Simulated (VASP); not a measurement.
**A VASP study of ZrGe2Mo (optB88-vdW): structure first, properties next**

Aim: relax ZrGe2Mo, then compute properties on the relaxed cell. The steps: rough relaxation of the start cell, full relaxation (optB88-vdW), single point with fields (optB88-vdW), bands along the symmetry lines (optB88-vdW), total and projected DOS (optB88-vdW) and bands along the symmetry lines (TB-mBJ). The cell is invented: it takes the structure of a Materials Project entry for ZrMoC2 (space group 166 there), with some of its atoms replaced by other elements, volume scaled by an estimate. It may not be a known or stable phase.

Calculated with VASP 6.6.1; optB88-vdW; plane waves and PAW (Mo_sv, Zr_sv, Ge_d).

## (1) The structure

Before any relaxation, the start is as follows. Symmetry: R-3m, No. 166, trigonal system. Conventional cell: a = 3.497 Å, b = 3.497 Å, c = 17.212 Å, α = 90.00°, β = 90.00°, γ = 120.00°. Nearest to Mo lie 6 Ge at 2.42 Å. Nearest to Zr lie 6 Ge at 2.53 Å. Ge has 3 Mo at 2.42 Å and 3 Zr at 2.53 Å nearest. It derives from ZrMoC2. it takes the structure of a Materials Project entry for ZrMoC2 (space group 166 there), with some of its atoms replaced by other elements, volume scaled by an estimate. Farther neighbours are not listed.

Coordinates:

```xyz
4
Lattice="1.7485 1.0095 5.7373 -1.7485 1.0095 5.7373 0.0000 -2.0190 5.7373" Properties=species:S:1:pos:R:3 pbc="T T T"
Mo    0.0000    0.0000    0.0000
Zr    0.0000    0.0000    8.6059
Ge    0.0000    0.0000    4.4001
Ge    0.0000    0.0000   12.8118
```

## (2) Rough relaxation of the start cell

The start is only an estimate, so a cheap relaxation brings it near a minimum before any careful run. optB88-vdW pairs nonlocal correlation with a B88-type exchange refitted to the binding of molecular dimers. LUSE_VDW switches on a nonlocal correlation term for dispersion.

The input, INCAR:

```
SYSTEM = ZrGe2Mo
PREC = Normal
ENCUT = 410
EDIFF = 1E-05
NELM = 60
ISMEAR = 0
SIGMA = 0.05
LREAL = .FALSE.
ALGO = Fast
GGA = BO
AGGAC = 0
LUSE_VDW = .TRUE.
PARAM1 = 0.1833333333
PARAM2 = 0.22
LASPH = .TRUE.
NBANDS = 33
LORBIT = 11
LWAVE = .FALSE.
LCHARG = .FALSE.
KPAR = 2
IBRION = 2
NSW = 40
ISIF = 3
EDIFFG = -0.04
```

The input, POSCAR:

```
ZrGe2Mo
1.0
    1.7485110000      1.0095030000      5.7372860000
   -1.7485110000      1.0095030000      5.7372860000
    0.0000000000     -2.0190070000      5.7372860000
Mo Zr Ge
1 1 2
Direct
    0.0000000000      0.0000000000      0.0000000000
    0.5000000000      0.5000000000      0.5000000000
    0.2556410000      0.2556410000      0.2556410000
    0.7443590000      0.7443590000      0.7443590000
```

The input, KPOINTS:

```
Automatic mesh
0
Gamma
6 6 6
0 0 0
```

PAW data sets: Mo_sv, Zr_sv and Ge_d (PBE family, release 64).

Started as:

```sh
mpirun -np 2 vasp_std
```

Log:

```text
[banner, memory and clock lines left out]
running    2 mpi-ranks, on    1 nodes
 distrk:  each k-point on    1 cores,    2 groups
 distr:  one band on    1 cores,    1 groups

 POSCAR found type information on POSCAR MoZrGe
 POSCAR found :  3 types and       4 ions
|                                                                             |
|               ----> ADVICE to this user running VASP <----                  |
|                                                                             |
|     You have switched on vdW-DFT.                                           |
|     This routine was written and supplied by Jiri Klimes. We recommend      |
|     that you carefully read and cite the following publications:            |
|       J. Klimes, D.R. Bowler, A. Michelides                                 |
|          J. Phys.: Cond Matt. 22 022201 (2010)                              |
|       J. Klimes, D.R. Bowler, A. Michelides                                 |
|          Phys. Rev. B. 83, 195131 (2011)                                    |
|     and references therein.                                                 |
|                                                                             |

|                                                                             |
|               ----> ADVICE to this user running VASP <----                  |
|                                                                             |
|     You enforced a specific xc type in the INCAR file but a different       |
|     [... a line on the potential file left out ...]
|     I HOPE YOU KNOW WHAT YOU ARE DOING!                                     |
|                                                                             |

 LDA part: xc-table for (Slater+PW92), standard interpolation
 POSCAR, INCAR and KPOINTS ok, starting setup
 FFT: planning ... GRIDC
 FFT: planning ... GRID_SOFT
 FFT: planning ... GRID
 WAVECAR not read
 entering main loop
       N       E                     dE             d eps       ncg     rms          rms(c)
DAV:   1     0.537240887838E+03    0.53724E+03   -0.24012E+04  2740   0.356E+03
DAV:   2     0.594884349061E+02   -0.47775E+03   -0.46658E+03  2144   0.761E+02
DAV:   3    -0.123180442627E+02   -0.71806E+02   -0.70786E+02  2935   0.193E+02
DAV:   4    -0.164673800122E+02   -0.41493E+01   -0.41219E+01  3005   0.453E+01
DAV:   5    -0.165692406117E+02   -0.10186E+00   -0.10180E+00  3304   0.641E+00    0.290E+01
RMM:   6    -0.152470482082E+02    0.13222E+01   -0.59678E+00  2489   0.126E+01    0.993E+00
RMM:   7    -0.153916428236E+02   -0.14459E+00   -0.26204E+00  2548   0.791E+00    0.738E+00
RMM:   8    -0.149632480703E+02    0.42839E+00   -0.76426E-01  2729   0.419E+00    0.184E+00
RMM:   9    -0.149674721189E+02   -0.42240E-02   -0.15726E-01  2691   0.220E+00    0.274E-01
RMM:  10    -0.149711944810E+02   -0.37224E-02   -0.46014E-02  3185   0.950E-01    0.168E-01
RMM:  11    -0.149726986765E+02   -0.15042E-02   -0.16767E-02  3265   0.560E-01    0.838E-02
RMM:  12    -0.149738671891E+02   -0.11685E-02   -0.12862E-02  3114   0.420E-01    0.102E-01
RMM:  13    -0.149744408692E+02   -0.57368E-03   -0.67570E-03  3049   0.317E-01    0.361E-02
RMM:  14    -0.149750203051E+02   -0.57944E-03   -0.59950E-03  2929   0.241E-01    0.210E-02
RMM:  15    -0.149753802916E+02   -0.35999E-03   -0.35763E-03  2719   0.194E-01    0.403E-02
RMM:  16    -0.149756806841E+02   -0.30039E-03   -0.30584E-03  2536   0.161E-01    0.628E-02
RMM:  17    -0.149758729509E+02   -0.19227E-03   -0.20738E-03  2430   0.141E-01    0.622E-02
RMM:  18    -0.149760454843E+02   -0.17253E-03   -0.17916E-03  2315   0.122E-01    0.732E-02
RMM:  19    -0.149761672683E+02   -0.12178E-03   -0.12748E-03  2223   0.105E-01    0.800E-02
RMM:  20    -0.149762686905E+02   -0.10142E-03   -0.10718E-03  2077   0.920E-02    0.873E-02
RMM:  21    -0.149763446501E+02   -0.75960E-04   -0.79679E-04  2018   0.820E-02    0.938E-02
RMM:  22    -0.149764034985E+02   -0.58848E-04   -0.65147E-04  1927   0.725E-02    0.953E-02
RMM:  23    -0.149764398801E+02   -0.36382E-04   -0.48885E-04  1995   0.685E-02    0.844E-02
RMM:  24    -0.149764707368E+02   -0.30857E-04   -0.40972E-04  1913   0.621E-02    0.762E-02
RMM:  25    -0.149765186113E+02   -0.47874E-04   -0.33461E-04  1834   0.597E-02    0.109E-01
RMM:  26    -0.149765460539E+02   -0.27443E-04   -0.25896E-04  1603   0.502E-02    0.118E-01
RMM:  27    -0.149765670729E+02   -0.21019E-04   -0.21383E-04  1528   0.445E-02    0.122E-01
RMM:  28    -0.149765842013E+02   -0.17128E-04   -0.16886E-04  1465   0.404E-02    0.127E-01
RMM:  29    -0.149765970022E+02   -0.12801E-04   -0.14049E-04  1403   0.363E-02    0.130E-01
RMM:  30    -0.149766073313E+02   -0.10329E-04   -0.11179E-04  1417   0.352E-02    0.133E-01
RMM:  31    -0.149766170206E+02   -0.96893E-05   -0.90868E-05  1409   0.329E-02
   1 F= -.14976617E+02 E0= -.14975337E+02  d E =-.149766E+02
 curvature:   0.00 expect dE= 0.000E+00 dE for cont linesearch  0.000E+00
 trial: gam= 0.00000 g(F)=  0.707E-02 g(S)=  0.874E+01 ort = 0.000E+00 (trialstep = 0.100E+01)
 search vector abs. value=  0.874E+01
 bond charge predicted
       N       E                     dE             d eps       ncg     rms          rms(c)
DAV:   1    -0.178706194269E+03   -0.16373E+03   -0.45682E+03  2699   0.125E+03    0.264E+02
RMM:   2    -0.551842645442E+02    0.12352E+03   -0.36614E+02  2632   0.150E+02    0.113E+02
RMM:   3    -0.321942901610E+02    0.22990E+02   -0.23198E+02  2511   0.106E+02    0.664E+01
RMM:   4    -0.183149376219E+02    0.13879E+02   -0.12243E+02  2671   0.532E+01    0.753E+01
RMM:   5    -0.145814954610E+02    0.37334E+01   -0.30208E+01  2635   0.270E+01    0.503E+01
RMM:   6    -0.177600293036E+02   -0.31785E+01   -0.25697E+01  2702   0.200E+01    0.133E+01
RMM:   7    -0.154394435737E+02    0.23206E+01   -0.47620E+00  3030   0.974E+00    0.974E+00
RMM:   8    -0.135769999204E+02    0.18624E+01   -0.92992E+00  2950   0.118E+01    0.657E+00
RMM:   9    -0.134232675851E+02    0.15373E+00   -0.64298E+00  2865   0.786E+00    0.380E+00
RMM:  10    -0.137440783271E+02   -0.32081E+00   -0.29635E+00  3303   0.451E+00    0.325E+00
RMM:  11    -0.138222732903E+02   -0.78195E-01   -0.12200E+00  3099   0.317E+00    0.253E+00
RMM:  12    -0.137987588243E+02    0.23514E-01   -0.76576E-01  3194   0.245E+00    0.165E+00
RMM:  13    -0.137924386660E+02    0.63202E-02   -0.45943E-01  3011   0.219E+00    0.131E+00
RMM:  14    -0.138055929283E+02   -0.13154E-01   -0.36414E-01  3311   0.168E+00    0.829E-01
RMM:  15    -0.138248020617E+02   -0.19209E-01   -0.26695E-01  3413   0.141E+00    0.570E-01
RMM:  16    -0.138385727452E+02   -0.13771E-01   -0.21449E-01  3420   0.122E+00    0.444E-01
WARNING in EDDRMM: call to ZHEGV failed, returncode =   6  3     11
RMM:  17    -0.138477525982E+02   -0.91799E-02   -0.18431E-01  3244   0.127E+00    0.178E-01
RMM:  18    -0.138616401247E+02   -0.13888E-01   -0.15072E-01  3291   0.105E+00    0.170E-01
RMM:  19    -0.138721147692E+02   -0.10475E-01   -0.11276E-01  3320   0.899E-01    0.191E-01
RMM:  20    -0.138814002553E+02   -0.92855E-02   -0.10112E-01  3233   0.813E-01    0.188E-01
RMM:  21    -0.138888683471E+02   -0.74681E-02   -0.81301E-02  3005   0.740E-01    0.214E-01
RMM:  22    -0.138954268641E+02   -0.65585E-02   -0.72492E-02  2959   0.684E-01    0.242E-01
RMM:  23    -0.139009931967E+02   -0.55663E-02   -0.61073E-02  2996   0.640E-01    0.255E-01
RMM:  24    -0.139059104229E+02   -0.49172E-02   -0.53526E-02  3006   0.606E-01    0.287E-01
RMM:  25    -0.139102762726E+02   -0.43658E-02   -0.47309E-02  2997   0.567E-01    0.346E-01
RMM:  26    -0.139139002617E+02   -0.36240E-02   -0.40181E-02  2892   0.524E-01    0.378E-01
RMM:  27    -0.139166919294E+02   -0.27917E-02   -0.35216E-02  3011   0.511E-01    0.357E-01
RMM:  28    -0.139193948787E+02   -0.27029E-02   -0.32145E-02  3057   0.491E-01    0.312E-01
RMM:  29    -0.139217070405E+02   -0.23122E-02   -0.26988E-02  2942   0.451E-01    0.289E-01
WARNING in EDDRMM: call to ZHEGV failed, returncode =   8  4      6
RMM:  30    -0.139238509344E+02   -0.21439E-02   -0.24383E-02  2705   0.416E-01    0.284E-01
RMM:  31    -0.139257232682E+02   -0.18723E-02   -0.21116E-02  2610   0.390E-01    0.283E-01
RMM:  32    -0.139273728524E+02   -0.16496E-02   -0.18882E-02  2749   0.376E-01    0.262E-01
RMM:  33    -0.139287988521E+02   -0.14260E-02   -0.16889E-02  2832   0.363E-01    0.210E-01
RMM:  34    -0.139301381306E+02   -0.13393E-02   -0.15676E-02  2911   0.356E-01    0.164E-01
RMM:  35    -0.139314572060E+02   -0.13191E-02   -0.14611E-02  2530   0.328E-01    0.152E-01
RMM:  36    -0.139327772531E+02   -0.13200E-02   -0.14112E-02  2386   0.310E-01    0.164E-01
RMM:  37    -0.139340993920E+02   -0.13221E-02   -0.14307E-02  2876   0.320E-01    0.649E-02
RMM:  38    -0.139355342664E+02   -0.14349E-02   -0.14785E-02  2574   0.293E-01    0.609E-02
RMM:  39    -0.139370633714E+02   -0.15291E-02   -0.15429E-02  2357   0.278E-01    0.703E-02
RMM:  40    -0.139386052990E+02   -0.15419E-02   -0.15448E-02  2362   0.269E-01    0.799E-02
RMM:  41    -0.139400302068E+02   -0.14249E-02   -0.14419E-02  2220   0.260E-01    0.982E-02
RMM:  42    -0.139413646892E+02   -0.13345E-02   -0.13594E-02  2139   0.253E-01    0.111E-01
RMM:  43    -0.139424808892E+02   -0.11162E-02   -0.11535E-02  2129   0.247E-01    0.128E-01
RMM:  44    -0.139433821909E+02   -0.90130E-03   -0.94713E-03  2064   0.242E-01    0.139E-01
RMM:  45    -0.139441122683E+02   -0.73008E-03   -0.79256E-03  2033   0.236E-01    0.149E-01
RMM:  46    -0.139446695860E+02   -0.55732E-03   -0.62357E-03  1974   0.231E-01    0.158E-01
RMM:  47    -0.139450003874E+02   -0.33080E-03   -0.42742E-03  2177   0.231E-01    0.158E-01
RMM:  48    -0.139451761217E+02   -0.17573E-03   -0.26304E-03  2036   0.226E-01    0.164E-01
RMM:  49    -0.139452040817E+02   -0.27960E-04   -0.12494E-03  2014   0.222E-01    0.168E-01
RMM:  50    -0.139450815374E+02    0.12254E-03    0.17654E-04  1909   0.220E-01    0.173E-01
RMM:  51    -0.139448288632E+02    0.25267E-03    0.13848E-03  1979   0.219E-01    0.177E-01
RMM:  52    -0.139444307856E+02    0.39808E-03    0.25885E-03  2079   0.220E-01    0.169E-01
RMM:  53    -0.139438974112E+02    0.53337E-03    0.36525E-03  2195   0.221E-01    0.161E-01
RMM:  54    -0.139432807820E+02    0.61663E-03    0.47470E-03  1960   0.218E-01    0.160E-01
RMM:  55    -0.139425581935E+02    0.72259E-03    0.57425E-03  1913   0.218E-01    0.160E-01
RMM:  56    -0.139417414408E+02    0.81675E-03    0.67453E-03  1754   0.218E-01    0.163E-01
RMM:  57    -0.139408084052E+02    0.93304E-03    0.77305E-03  1739   0.221E-01    0.163E-01
RMM:  58    -0.139397459451E+02    0.10625E-02    0.88036E-03  1933   0.225E-01    0.161E-01
RMM:  59    -0.139385547558E+02    0.11912E-02    0.97280E-03  2065   0.230E-01    0.149E-01
RMM:  60    -0.139372687011E+02    0.12861E-02    0.10890E-02  1817   0.227E-01
|                                                                             |
|           W    W    AA    RRRRR   N    N  II  N    N   GGGG   !!!           |
|           W    W   A  A   R    R  NN   N  II  NN   N  G    G  !!!           |
|           W    W  A    A  R    R  N N  N  II  N N  N  G       !!!           |
|           W WW W  AAAAAA  RRRRR   N  N N  II  N  N N  G  GGG   !            |
|           WW  WW  A    A  R   R   N   NN  II  N   NN  G    G                |
|           W    W  A    A  R    R  N    N  II  N    N   GGGG   !!!           |
|                                                                             |
|     The electronic self-consistency was not achieved in the given           |
|     number of steps (NELM). The forces and other quantities evaluated       |
|     might not be reliable so examine the results carefully. If you find     |
|     spurious results, we suggest increasing NELM, if you were close to      |
|     convergence or switching to a different ALGO or adjusting the           |
|     density mixing parameters otherwise.                                    |
|                                                                             |

   2 F= -.13937269E+02 E0= -.13934530E+02  d E =0.103935E+01
[...]
WARNING in EDDRMM: call to ZHEGV failed, returncode =   6  3     25
[...]
3 F= -.16413498E+02 E0= -.16411849E+02  d E =-.143688E+01
[...]
4 F= -.16422953E+02 E0= -.16421286E+02  d E =-.144634E+01
[...]
5 F= -.16423086E+02 E0= -.16421415E+02  d E =-.144647E+01
[...]
6 F= -.16425638E+02 E0= -.16423947E+02  d E =-.255217E-02
 trial-energy change:   -0.002552  1 .order   -0.002457   -0.003485   -0.001430
 step:   1.3019(harm=  1.4794)  dis= 0.01271  next Energy=   -16.426001 (dE=-0.292E-02)
 bond charge predicted
       N       E                     dE             d eps       ncg     rms          rms(c)
DAV:   1    -0.164261704634E+02   -0.53406E-03   -0.15984E-01  2541   0.229E+00    0.125E-01
RMM:   2    -0.164266249750E+02   -0.45451E-03   -0.29912E-03  2417   0.398E-01    0.148E-01
RMM:   3    -0.164261712599E+02    0.45372E-03   -0.63611E-04  2463   0.206E-01    0.439E-02
RMM:   4    -0.164261808500E+02   -0.95901E-05   -0.19005E-04  2337   0.101E-01    0.124E-02
WARNING in EDDRMM: call to ZHEGV failed, returncode =   6  3     28
RMM:   5    -0.164261789892E+02    0.18608E-05   -0.28675E-05  1737   0.426E-02
   7 F= -.16426179E+02 E0= -.16424454E+02  d E =-.309296E-02
 curvature:  -0.67 expect dE=-0.160E-03 dE for cont linesearch -0.467E-04
 trial: gam=-0.12289 g(F)=  0.586E-04 g(S)=  0.179E-03 ort = 0.525E-03 (trialstep = 0.958E+00)
 search vector abs. value=  0.169E-03
 reached required accuracy - stopping structural energy minimisation
```

The job ended after 16 min (2 MPI ranks of AMD EPYC 7R43, shared host; peak memory 0.7 GiB; 31 min of CPU time).

Lines that name or quote the potential files are left out of all logs, and their timing lines are given in words.

[end of part 1 of 4]

[Lines on the potential files, build, host, timing and source positions are cut from VASP's logs without a mark.]

[Logs are printed without paths, hosts, clocks, repeated set-up lines and the standing remarks that a program may print on its own settings, such as how far it seeks lower states.]

[Hosts, paths, dates, database ids (printed as entryN), source tags and the programs' standing remarks are cut or masked in the printed files.]

[A measured line is paired with the nearest computed mode of its activity, which favours agreement.]

[In band tables of VASP the shares of atoms and orbitals are scaled to a sum of 1 inside the atoms' spheres.]
